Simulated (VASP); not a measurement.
# PtRh3 (I4/mmm) in VASP: notebook

PtRh3 is run at these levels: PBEsol; tasks: single point.

Everything below comes from runs of VASP 6.6.1. Logs are shortened: lines on timing, memory, paths and dates and some standing lists are left out, and cuts for length are marked.

## Step 1: The cell of the first run

Symmetry: I4/mmm, No. 139, tetragonal system. Conventional cell: a = 3.838 Å, b = 3.838 Å, c = 7.689 Å, α = 90.00°, β = 90.00°, γ = 90.00°. Rh (site symmetry -4m2) has 8 Rh at 2.71 to 2.72 Å and 4 Pt at 2.72 Å within 3.6 Å. Rh (site symmetry 4/mmm) has 4 Pt at 2.71 Å and 8 Rh at 2.72 Å within 3.6 Å. Within 3.6 Å of Pt (site symmetry 4/mmm) lie 12 Rh at 2.71 to 2.72 Å.

## Step 2: Single point, PBEsol

Contents of INCAR:

```
ALGO = Normal ; EDIFF = 1E-7
ENCUT = 520 ; GGA = PS
ISIF = 2 ; ISMEAR = 1
LASPH = True ; LCHARG = False
LREAL = False ; LWAVE = False
NBANDS = 36 ; NELM = 100
PREC = Accurate ; SIGMA = 0.1
```

Contents of KPOINTS:

```
k-points
0
Gamma
  9 9 9
```

Contents of POSCAR:

```
PtRh3
1.0
   -1.9191582000      1.9191582000      3.8446431900
    1.9191582000     -1.9191582000      3.8446431900
    1.9191582000      1.9191582000     -3.8446431900
Rh Pt
3 1
Direct
    0.7500000007      0.2500000007      0.5000000000
    0.2500000007      0.7500000007      0.5000000000
    0.5000000000      0.5000000000      0.0000000000
    0.0000000000      0.0000000000      0.0000000000
```

Potentials or basis: VASP PAW PBE potentials, release 64 (Rh_pv, Pt).

On the command line:

```console
$ cat potpaw_PBE.64/Rh_pv/POTCAR potpaw_PBE.64/Pt/POTCAR > POTCAR
$ mpirun -np 1 vasp_std > vasp.out
```

OUTCAR:

```text
EDIFF = 1E-7
   ENCUT = 520
   GGA = PS
   ISIF = 2
   ISMEAR = 1
   LASPH = True
   LREAL = False
   NELM = 100
   PREC = Accurate

 ion  position               nearest neighbor table
   1  0.750  0.250  0.500-   2 2.71   2 2.71   2 2.71   2 2.71   4 2.72   4 2.72   3 2.72   3 2.72
                             3 2.72   4 2.72   4 2.72   3 2.72
   2  0.250  0.750  0.500-   1 2.71   1 2.71   1 2.71   1 2.71   4 2.72   3 2.72   4 2.72   3 2.72
                             4 2.72   4 2.72   3 2.72   3 2.72
   3  0.500  0.500  0.000-   4 2.71   4 2.71   4 2.71   4 2.71   2 2.72   2 2.72   1 2.72   1 2.72
                             2 2.72   1 2.72   2 2.72   1 2.72
   4  0.000  0.000  0.000-   3 2.71   3 2.71   3 2.71   3 2.71   1 2.72   2 2.72   2 2.72   1 2.72
                             1 2.72   1 2.72   2 2.72   2 2.72

  LATTYP: Found a body centered tetragonal cell.
 ALAT       =     3.8383164000
 C/A-ratio  =     2.0032966485

  Lattice vectors:

 A1 = (  -1.9191582000,   1.9191582000,   3.8446431900)
 A2 = (   1.9191582000,  -1.9191582000,   3.8446431900)
 A3 = (   1.9191582000,   1.9191582000,  -3.8446431900)

Analysis of symmetry for initial positions (statically):
=====================================================================
 Subroutine PRICEL returns:
 Original cell was already a primitive cell.

 Routine SETGRP: Setting up the symmetry group for a
 body centered tetragonal supercell.

 Subroutine GETGRP returns: Found 16 space group operations
 (whereof 16 operations were pure point group operations)
 out of a pool of 16 trial point group operations.

The static configuration has the point symmetry D_4h.

Analysis of symmetry for dynamics (positions and initial velocities):
=====================================================================
 Subroutine PRICEL returns:
 Original cell was already a primitive cell.

 Routine SETGRP: Setting up the symmetry group for a
 body centered tetragonal supercell.

 Subroutine GETGRP returns: Found 16 space group operations
 (whereof 16 operations were pure point group operations)
 out of a pool of 16 trial point group operations.

The dynamic configuration has the point symmetry D_4h.

 Subroutine INISYM returns: Found 16 space group operations
 (whereof 16 operations are pure point group operations),
 and found     1 'primitive' translations

----------------------------------------------------------------------------------------

[... 95 lines left out ...]
   NELM   =    100;   NELMIN=  2; NELMDL= -5     # of ELM steps
   EDIFF  = 0.1E-06   stopping-criterion for ELM
   LREAL  =      F    real-space projection
   EDIFFG = 0.1E-05   stopping-criterion for IOM
   NSW    =      0    number of steps for IOM
   IBRION =     -1    ionic relax: 0-MD 1-quasi-New 2-CG
   NFREE  =      0    steps in history (QN), initial steepest desc. (CG)
   ISIF   =      2    stress and relaxation
   ISYM   =      2    0-nonsym 1-usesym 2-fastsym
   POTIM  = 0.5000    time-step for ionic-motion
   TEBEG  =    0.0;   TEEND  =   0.0 temperature during run
   PSTRESS=    0.0 pullay stress
   NELECT =      55.0000    total number of electrons
   NUPDOWN=      -1.0000    fix difference up-down
   EMIN   =  10.00;   EMAX   =-10.00  energy-range for DOS
   EFERMI =   0.00;   METHOD = LEGACY
   ISMEAR =     1;   SIGMA  =   0.10  broadening in eV -4-tet -1-fermi 0-gaus
   EFERMI_NEDOS =   21; number of points for ismear=-14 and -15
   IALGO  =     38    algorithm
   IMIX   =      4    mixing-type and parameters
     AMIX     =   0.40;   BMIX     =  1.00
     AMIX_MAG =   1.60;   BMIX_MAG =  1.00
  volume/ion in A,a.u.               =      14.16        95.56
  Fermi-wavevector in a.u.,A,eV,Ry     =   1.621125  3.063482 35.756745  2.628047
  Thomas-Fermi vector in A             =   2.714952
   LORBIT       =      0    0 simple, 1 ext, 2 COOP (PROOUT), +10 PAW based schemes
   GGA     = PS    functional components
   LHFCALC =     F    Hartree Fock is set to
   AEXX    =    0.0000 exact exchange contribution
   IVDW    =     0    specifies the selected vdW correction
   LEPSILON=     F    determine dielectric tensor
   LRPA    =     F    only Hartree local field effects (RPA)
 non-spin polarized calculation
 Methfessel and Paxton  Order N= 1 SIGMA  =   0.10
  energy-cutoff  :      520.00
  volume of cell :       56.64
 maximum number of plane-waves:      1537
   NGX = 17   NGY = 17   NGZ = 17

 number of electron      55.0000007 magnetization

 Free energy of the ion-electron system (eV)
  ---------------------------------------------------
  ext. energy  EPLUGINS =         0.00000000
  ---------------------------------------------------
  free energy    TOTEN  =       -31.43085077 eV

  energy without entropy =      -31.42865388  energy(sigma->0) =      -31.43011847

 E-fermi :  11.5217     XC(G=0): -14.0264

 val. band max:       11.5063469188   @ k =  -0.3333   0.4444   0.2222
 cond. band min:      11.5240795968   @ k =  -0.3333   0.4444   0.3333
 fundamental gap:      0.0177326779
 Fermi energy:        11.5216941720

 k-point     1 :       0.0000    0.0000    0.0000
  band No.  band energies     occupation
      1     -35.3214      2.00000
      2     -35.1903      2.00000
      3     -35.1903      2.00000
      4     -35.1560      2.00000
      5     -35.1560      2.00000
      6     -35.0167      2.00000
[... 925 lines left out ...]
     35      20.3008      0.00000
     36      23.4145      0.00000

 [... further k-points ...]

------------------------ aborting loop because EDIFF is reached ----------------------------------------

  FORCE on cell =-STRESS in cart. coord.  units (eV):
  Direction    XX          YY          ZZ          XY          YZ          ZX
  --------------------------------------------------------------------------------------
  -------------------------------------------------------------------------------------
  Total       -2.1046012     -2.1046012     -2.1703330      0.0000000      0.0000000     -0.0000000
  in kB      -59.5309504    -59.5309504    -61.3902472      0.0000000      0.0000000     -0.0000000
  external PRESSURE =     -60.1507160 kB  Pullay stress =       0.0000000 kB

 VOLUME and BASIS-vectors are now :
 -----------------------------------------------------------------------------
  energy-cutoff  :      520.00
  volume of cell :       56.64
      direct lattice vectors                 reciprocal lattice vectors
    -1.919158200  1.919158200  3.844643190     0.000000000  0.260530893  0.130051080
     1.919158200 -1.919158200  3.844643190     0.260530893  0.000000000  0.130051080
     1.919158200  1.919158200 -3.844643190     0.260530893  0.260530893  0.000000000

 POSITION                                       TOTAL-FORCE (eV/Angst)
 -----------------------------------------------------------------------------------
      0.00000      1.91916      1.92232        -0.000000     -0.000000      0.000000
      1.91916      0.00000      1.92232        -0.000000     -0.000000     -0.000000
      0.00000      0.00000      3.84464         0.000000      0.000000      0.000000
      0.00000      0.00000      0.00000         0.000000      0.000000      0.000000
 -----------------------------------------------------------------------------------
    total drift:                                0.000000      0.000000     -0.000012

  FREE ENERGIE OF THE ION-ELECTRON SYSTEM (eV)
  ---------------------------------------------------
  free  energy   TOTEN  =       -31.4308507727 eV

  energy  without entropy=      -31.4286538794  energy(sigma->0) =      -31.43011847
```

stdout:

```text
POSCAR found type information on POSCAR RhPt
 POSCAR found :  2 types and       4 ions
 scaLAPACK will be used
 -----------------------------------------------------------------------------
|                                                                             |
|                                                                             |
|     You enforced a specific xc type in the INCAR file but a different       |
|     I HOPE YOU KNOW WHAT YOU ARE DOING!                                     |
|                                                                             |
 -----------------------------------------------------------------------------

 LDA part: xc-table for (Slater+PW92), standard interpolation
 POSCAR, INCAR and KPOINTS ok, starting setup
 FFT: planning ... GRIDC
 FFT: planning ... GRID_SOFT
 FFT: planning ... GRID
 WAVECAR not read
 entering main loop
```

Wall time 83 s (1 thread of Intel Xeon 6975P-C (Granite Rapids), shared host); peak memory 0.29 GiB.

Results:

| Quantity | Value |
| --- | --- |
| Free energy | -31.4309 eV |
| Pressure | -6.0 GPa |
| Band gap on the k mesh | zero (an odd number of electrons rules out a gap without spin polarisation) |

Caveat: the cell stands under tension; the PAW data sets were made with another functional, which shifts forces and pressure a little; spin-orbit coupling is left out, which moves the levels of the heavy elements.

## Step 3: Single point, PBEsol

Contents of INCAR:

```
SYSTEM = PtRh3
PREC = Accurate
ENCUT = 520
EDIFF = 1E-6
ISMEAR = 1
SIGMA = 0.1
LREAL = .FALSE.
LASPH = .TRUE.
NELM = 80
ALGO = Normal
ISIF = 2
LWAVE = .FALSE.
LCHARG = .FALSE.
GGA = PS
NBANDS = 36
```

Contents of KPOINTS:

```
Automatic mesh
0
G
  9 9 9
  0 0 0
```

POSCAR is that of step 2.

Potentials or basis: VASP PAW PBE potentials, release 64 (Rh_pv, Pt).

On the command line:

```console
$ cat potpaw_PBE.64/Rh_pv/POTCAR potpaw_PBE.64/Pt/POTCAR > POTCAR
$ mpirun -np 1 vasp_std > vasp.out
```

Wall time 99 s (1 thread of Intel Xeon 6975P-C (Granite Rapids), shared host); peak memory 0.29 GiB.

It converged, with:

```
Free energy            : -31.4309 eV
Pressure               : -6.0 GPa
Band gap on the k mesh : zero (an odd number of electrons rules out a gap without spin polarisation)
```

Stress tensor (GPa, compression positive):
```
-5.95  0.00  0.00
 0.00 -5.95  0.00
 0.00  0.00 -6.14
```

Levels at points of the mesh, in eV from the Fermi level:
| k point | band 24 | band 25 | band 26 | band 27 | band 28 | band 29 | band 30 | band 31 |
| --- | --- | --- | --- | --- | --- | --- | --- | --- |
| (0.00, 0.00, 0.00) | -1.16 | -1.08 | 0.41 | 0.72 | 0.82 | 0.82 | 0.95 | 2.70 |

Caveat: the cell stands under tension; the PAW data sets were made with another functional, which shifts forces and pressure a little; spin-orbit coupling is left out, which moves the levels of the heavy elements.
